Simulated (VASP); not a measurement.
# SrSn2As2 (R-3m) in VASP: notebook

Runs on SrSn2As2. Level: PBEsol. Tasks: relaxation of cell and atoms.

Everything below comes from runs of VASP 6.6.1. Logs are shortened: lines on timing, memory, paths and dates and some standing lists are left out, and cuts for length are marked.

### Step 1. The structure

The structure is trigonal, space group R-3m (No. 166). Conventional cell: a = 4.204 Å, b = 4.204 Å, c = 26.726 Å, α = 90.00°, β = 90.00°, γ = 120.00°. Sr (site symmetry -3m) has 6 As at 3.13 Å as nearest neighbours. Sn (site symmetry 3m) is surrounded by 3 As at 2.78 Å. As (site symmetry 3m) is surrounded by 3 Sn at 2.78 Å and 3 Sr at 3.13 Å.

### Step 2. Relaxation of cell and atoms, PBEsol

INCAR

```
PREC     = Accurate       # precision mode
ENCUT    = 600            # plane-wave cutoff, eV
EDIFF    = 1E-6           # SCF threshold, eV
ISMEAR   = 0              # smearing method
SIGMA    = 0.03           # smearing width, eV
LREAL    = False          # projectors in reciprocal space
LASPH    = True           # aspherical terms in the spheres
NELM     = 80             # most SCF steps
ALGO     = Normal         # electronic algorithm
ISIF     = 3              # what is computed and relaxed
LWAVE    = False          # write WAVECAR
LCHARG   = False          # write CHGCAR
GGA      = PS             # functional
IBRION   = 2              # ionic algorithm
NSW      = 90             # ionic steps
EDIFFG   = -0.01          # ionic threshold
KPAR     = 4
```

KPOINTS

```
regular mesh
0
Gamma
  9 9 9
```

POSCAR

```
SrSn2As2
1.0
    2.1020000000      1.2135902658      8.9086666667
   -2.1020000000      1.2135902658      8.9086666667
    0.0000000000     -2.4271805317      8.9086666667
Sr Sn As
1 2 2
Direct
    0.0000000000      0.0000000000      0.0000000000
    0.2086000000      0.2086000000      0.2086000000
    0.7914000000      0.7914000000      0.7914000000
    0.4073600000      0.4073600000      0.4073600000
    0.5926400000      0.5926400000      0.5926400000
```

Potentials or basis: VASP PAW PBE potentials, release 64 (Sr_sv, Sn_d, As).

Command:

```console
$ cat potpaw_PBE.64/Sr_sv/POTCAR potpaw_PBE.64/Sn_d/POTCAR potpaw_PBE.64/As/POTCAR > POTCAR
$ mpirun -np 4 vasp_std > vasp.out
```

OUTCAR:

```text
PREC = Accurate
   ENCUT = 600
   EDIFF = 1E-6
   ISMEAR = 0
   LREAL = False
   LASPH = True
   NELM = 80
   ISIF = 3
   GGA = PS
   IBRION = 2
   NSW = 90
   EDIFFG = -0.01

 ion  position               nearest neighbor table
   1  0.000  0.000  0.000-   5 3.13   4 3.13   5 3.13   5 3.13   4 3.13   4 3.13   2 4.12   3 4.12
                             2 4.12   3 4.12   2 4.12   3 4.12
   2  0.209  0.209  0.209-   5 2.78   5 2.78   5 2.78   3 3.30   3 3.30   3 3.30   1 4.12   1 4.12
                             1 4.12
   3  0.791  0.791  0.791-   4 2.78   4 2.78   4 2.78   2 3.30   2 3.30   2 3.30   1 4.12   1 4.12
                             1 4.12
   4  0.407  0.407  0.407-   3 2.78   3 2.78   3 2.78   1 3.13   1 3.13   1 3.13
   5  0.593  0.593  0.593-   2 2.78   2 2.78   2 2.78   1 3.13   1 3.13   1 3.13

  LATTYP: Found a trigonal (rhomboedric) cell.
 ALAT       =     9.2333930444
 COS(alpha) =     0.8963491726

  Lattice vectors:

 A1 = (   2.1020000000,   1.2135902658,   8.9086666667)
 A2 = (  -2.1020000000,   1.2135902658,   8.9086666667)
 A3 = (   0.0000000000,  -2.4271805317,   8.9086666667)

Analysis of symmetry for initial positions (statically):
=====================================================================
 Subroutine PRICEL returns:
 Original cell was already a primitive cell.

 Routine SETGRP: Setting up the symmetry group for a
 trigonal (rhombohedral) supercell.

 Subroutine GETGRP returns: Found 12 space group operations
 (whereof 12 operations were pure point group operations)
 out of a pool of 12 trial point group operations.

The static configuration has the point symmetry D_3d.

Analysis of symmetry for dynamics (positions and initial velocities):
=====================================================================
 Subroutine PRICEL returns:
 Original cell was already a primitive cell.

 Routine SETGRP: Setting up the symmetry group for a
 trigonal (rhombohedral) supercell.

 Subroutine GETGRP returns: Found 12 space group operations
 (whereof 12 operations were pure point group operations)
 out of a pool of 12 trial point group operations.

The dynamic configuration has the point symmetry D_3d.

 Subroutine INISYM returns: Found 12 space group operations
 (whereof 12 operations are pure point group operations),
 and found     1 'primitive' translations

----------------------------------------------------------------------------------------

                                     Primitive cell

  volume of cell :     136.3543

  direct lattice vectors                    reciprocal lattice vectors
     2.102000000  1.213590266  8.908666667     0.237868696  0.137333556  0.037416748
    -2.102000000  1.213590266  8.908666667    -0.237868696  0.137333556  0.037416748
     0.000000000 -2.427180532  8.908666667     0.000000000 -0.274667112  0.037416748

  length of vectors
     9.233393044  9.233393044  9.233393044     0.277203960  0.277203960  0.277203960

  position of ions in fractional coordinates (direct lattice)
     0.000000000  0.000000000  0.000000000
     0.208600000  0.208600000  0.208600000
     0.791400000  0.791400000  0.791400000
     0.407360000  0.407360000  0.407360000
     0.592640000  0.592640000  0.592640000

  ion indices of the primitive-cell ions
   primitive index   ion index
                 1           1
                 2           2
                 3           3
                 4           4
                 5           5

----------------------------------------------------------------------------------------

 KPOINTS: regular mesh

Automatic generation of k-mesh.
 Grid dimensions read from file:
 generate k-points for:    9    9    9

 Generating k-lattice:

  Cartesian coordinates                     Fractional coordinates (reciprocal lattice)
     0.026429855  0.015259284  0.004157416     0.111111111  0.000000000  0.000000000
    -0.026429855  0.015259284  0.004157416     0.000000000  0.111111111  0.000000000
     0.000000000 -0.030518568  0.004157416    -0.000000000 -0.000000000  0.111111111

  Length of vectors
     0.030800440  0.030800440  0.030800440

  Shift w.r.t. Gamma in fractional coordinates (k-lattice)
     0.000000000  0.000000000  0.000000000

 Subroutine IBZKPT returns following result:
 ===========================================

 Found     85 irreducible k-points:

 Following reciprocal coordinates:
            Coordinates               Weight
  0.000000  0.000000  0.000000      1.000000
  0.111111  0.000000  0.000000      6.000000
  0.222222  0.000000  0.000000      6.000000
  0.333333  0.000000  0.000000      6.000000
  0.444444  0.000000  0.000000      6.000000
  0.111111  0.111111 -0.000000      6.000000
[... 16 lines left out ...]
 -0.333333  0.333333  0.000000      6.000000
  0.444444  0.444444  0.000000      6.000000
 [... further k-points ...]
   k-points           NKPTS =     85   k-points in BZ     NKDIM =     85   number of bands    NBANDS=     28
   number of dos      NEDOS =    301   number of ions     NIONS =      5
   total plane-waves  NPLWV = 512000
   dimension x,y,z NGX =    80 NGY =   80 NGZ =   80
   dimension x,y,z NGXF=   160 NGYF=  160 NGZF=  160
   ions per type =               1   2   2
   NGX,Y,Z   is equivalent  to a cutoff of  14.40, 14.40, 14.40 a.u.
   NGXF,Y,Z  is equivalent  to a cutoff of  28.81, 28.81, 28.81 a.u.
 SYSTEM =  unknown system
   PREC   = accura    normal or accurate (medium, high low for compatibility)
   ISTART =      0    job   : 0-new  1-cont  2-samecut
   ICHARG =      2    charge: 1-file 2-atom 10-const
   ISPIN  =      1    spin polarized calculation?
   LNONCOLLINEAR =      F non collinear calculations
   LSORBIT =      F    spin-orbit coupling
   LASPH  =      T    aspherical Exc in radial PAW
   ENCUT  =  600.0 eV  44.10 Ry    6.64 a.u.  18.44 18.44 18.44*2*pi/ulx,y,z
   NELM   =     80;   NELMIN=  2; NELMDL= -5     # of ELM steps
   EDIFF  = 0.1E-05   stopping-criterion for ELM
   LREAL  =      F    real-space projection
   EDIFFG = -.1E-01   stopping-criterion for IOM
   NSW    =     90    number of steps for IOM
   IBRION =      2    ionic relax: 0-MD 1-quasi-New 2-CG
   NFREE  =      1    steps in history (QN), initial steepest desc. (CG)
   ISIF   =      3    stress and relaxation
   ISYM   =      2    0-nonsym 1-usesym 2-fastsym
   POTIM  = 0.5000    time-step for ionic-motion
   TEBEG  =    0.0;   TEEND  =   0.0 temperature during run
   PSTRESS=    0.0 pullay stress
   NELECT =      48.0000    total number of electrons
   NUPDOWN=      -1.0000    fix difference up-down
   EMIN   =  10.00;   EMAX   =-10.00  energy-range for DOS
   EFERMI =   0.00;   METHOD = LEGACY
   ISMEAR =     0;   SIGMA  =   0.03  broadening in eV -4-tet -1-fermi 0-gaus
   EFERMI_NEDOS =   21; number of points for ismear=-14 and -15
   IALGO  =     38    algorithm
   IMIX   =      4    mixing-type and parameters
     AMIX     =   0.40;   BMIX     =  1.00
     AMIX_MAG =   1.60;   BMIX_MAG =  1.00
  volume/ion in A,a.u.               =      27.27       184.03
  Fermi-wavevector in a.u.,A,eV,Ry     =   1.155932  2.184395 18.179819  1.336179
  Thomas-Fermi vector in A             =   2.292557
   LORBIT       =      0    0 simple, 1 ext, 2 COOP (PROOUT), +10 PAW based schemes
   GGA     = PS    functional components
   LHFCALC =     F    Hartree Fock is set to
   AEXX    =    0.0000 exact exchange contribution
   IVDW    =     0    specifies the selected vdW correction
   LEPSILON=     F    determine dielectric tensor
   LRPA    =     F    only Hartree local field effects (RPA)
 conjugate gradient relaxation of ions
 non-spin polarized calculation
 Gauss-broadening in eV      SIGMA  =   0.03
  energy-cutoff  :      600.00
  volume of cell :      136.35
 maximum number of plane-waves:      4601
 NGX is ok and might be reduce to    80
   NGX = 37   NGY = 37   NGZ = 37

--------------------------------------- Ionic step        1  -------------------------------------------

 number of electron      48.0000000 magnetization

 Free energy of the ion-electron system (eV)
  ---------------------------------------------------
  ext. energy  EPLUGINS =         0.00000000
  ---------------------------------------------------
  free energy    TOTEN  =       -23.34237793 eV

  energy without entropy =      -23.34233953  energy(sigma->0) =      -23.34235873

------------------------ aborting loop because EDIFF is reached ----------------------------------------

  FORCE on cell =-STRESS in cart. coord.  units (eV):
  Direction    XX          YY          ZZ          XY          YZ          ZX
  --------------------------------------------------------------------------------------
  -------------------------------------------------------------------------------------
  Total        0.1556903      0.1556903     -0.2903719      0.0000000      0.0000000      0.0000000
  in kB        1.8293782      1.8293782     -3.4119005      0.0000000      0.0000000      0.0000000
  external PRESSURE =       0.0822853 kB  Pullay stress =       0.0000000 kB
[... 141 lines left out ...]
  energy  without entropy=      -23.3449544698  energy(sigma->0) =      -23.34496756

--------------------------------------- Ionic step        5  -------------------------------------------

 number of electron      47.9999997 magnetization

 Free energy of the ion-electron system (eV)
  ---------------------------------------------------
  ext. energy  EPLUGINS =         0.00000000
  ---------------------------------------------------
  free energy    TOTEN  =       -23.34508660 eV

  energy without entropy =      -23.34506294  energy(sigma->0) =      -23.34507477

 E-fermi :   5.6899     XC(G=0):  -9.7526

 val. band max:        5.6558896116   @ k =   0.0000   0.0000   0.0000
 cond. band min:       5.7366593440   @ k =  -0.4444   0.1111   0.1111
 fundamental gap:      0.0807697324
 Fermi energy:         5.6899287010

 k-point     1 :       0.0000    0.0000    0.0000
  band No.  band energies     occupation
      1     -30.0211      2.00000
      2     -16.1614      2.00000
      3     -16.1614      2.00000
      4     -16.1112      2.00000
      5     -16.1112      2.00000
      6     -16.0992      2.00000
[... 733 lines left out ...]
     27       7.0549      0.00000
     28       7.5353      0.00000

 [... further k-points ...]

------------------------ aborting loop because EDIFF is reached ----------------------------------------

  FORCE on cell =-STRESS in cart. coord.  units (eV):
  Direction    XX          YY          ZZ          XY          YZ          ZX
  --------------------------------------------------------------------------------------
  -------------------------------------------------------------------------------------
  Total        0.0026034      0.0026034      0.0073460      0.0000000     -0.0000000      0.0000000
  in kB        0.0306812      0.0306812      0.0865732      0.0000000     -0.0000000      0.0000000
  external PRESSURE =       0.0493119 kB  Pullay stress =       0.0000000 kB
[... 20 lines left out ...]
  FREE ENERGIE OF THE ION-ELECTRON SYSTEM (eV)
  ---------------------------------------------------
  free  energy   TOTEN  =       -23.3450865978 eV

  energy  without entropy=      -23.3450629400  energy(sigma->0) =      -23.34507477

 reached required accuracy - stopping structural energy minimisation
```

Wall time 21 min (4 MPI ranks of Intel Xeon 6975P-C (Granite Rapids), shared host); peak memory 1.4 GiB.

Results:

```
Free energy                            : -23.3451 eV
Relaxed volume                         : 27.19 Å³/atom
Relaxed cell                           : a = 9.154 Å, b = 9.154 Å, c = 9.154 Å, α = 26.64°, β = 26.64°, γ = 26.64°
Space group after relaxing (to 0.05 Å) : R-3m (No. 166)
Energy gained by relaxing              : 0.5 meV/atom
Ionic steps                            : 5
Pressure after relaxing                : 0.0 GPa
Largest force after relaxing           : 0.006 eV/Å
Band gap on the k mesh                 : 0.08 eV, indirect (least direct gap 0.19 eV)
```

Forces in eV/Å, atoms in the order of the input:
```
Sr   0.000  0.000  0.000
Sn   0.000  0.000  0.006
Sn   0.000  0.000 -0.006
As   0.000  0.000  0.005
As   0.000  0.000 -0.005
```

Step by step:
| step | energy change (eV) | largest force (eV/Å) | pressure (GPa) | volume (Å³) |
| --- | --- | --- | --- | --- |
| 1 | 0.0000 | 0.0740 | 0.01 | 136.35 |
| 2 | -0.0016 | 0.0418 | -0.07 | 136.38 |
| 3 | -0.0024 | 0.0211 | -0.18 | 136.42 |
| 4 | -0.0026 | 0.0038 | 0.07 | 135.65 |
| 5 | -0.0027 | 0.0061 | 0.00 | 135.95 |

Final structure:
```yaml
crystal:
  lattice:
    - [2.10895, 1.21760, 8.82377]
    - [-2.10895, 1.21760, 8.82377]
    - [0.00000, -2.43520, 8.82377]
  atoms:
    - { symbol: Sr, position: [0.00000, 0.00000, 0.00000] }
    - { symbol: Sn, position: [0.20842, 0.20842, 0.20842] }
    - { symbol: Sn, position: [0.79158, 0.79158, 0.79158] }
    - { symbol: As, position: [0.40698, 0.40698, 0.40698] }
    - { symbol: As, position: [0.59302, 0.59302, 0.59302] }
```

Caveat: the PAW data sets were made with another functional, which shifts forces and pressure a little; spin-orbit coupling is left out, which moves the levels of the heavy elements; an odd mesh through Γ misses points on the zone boundary, where band edges often lie.

(Part 1 of 2 ends here.)
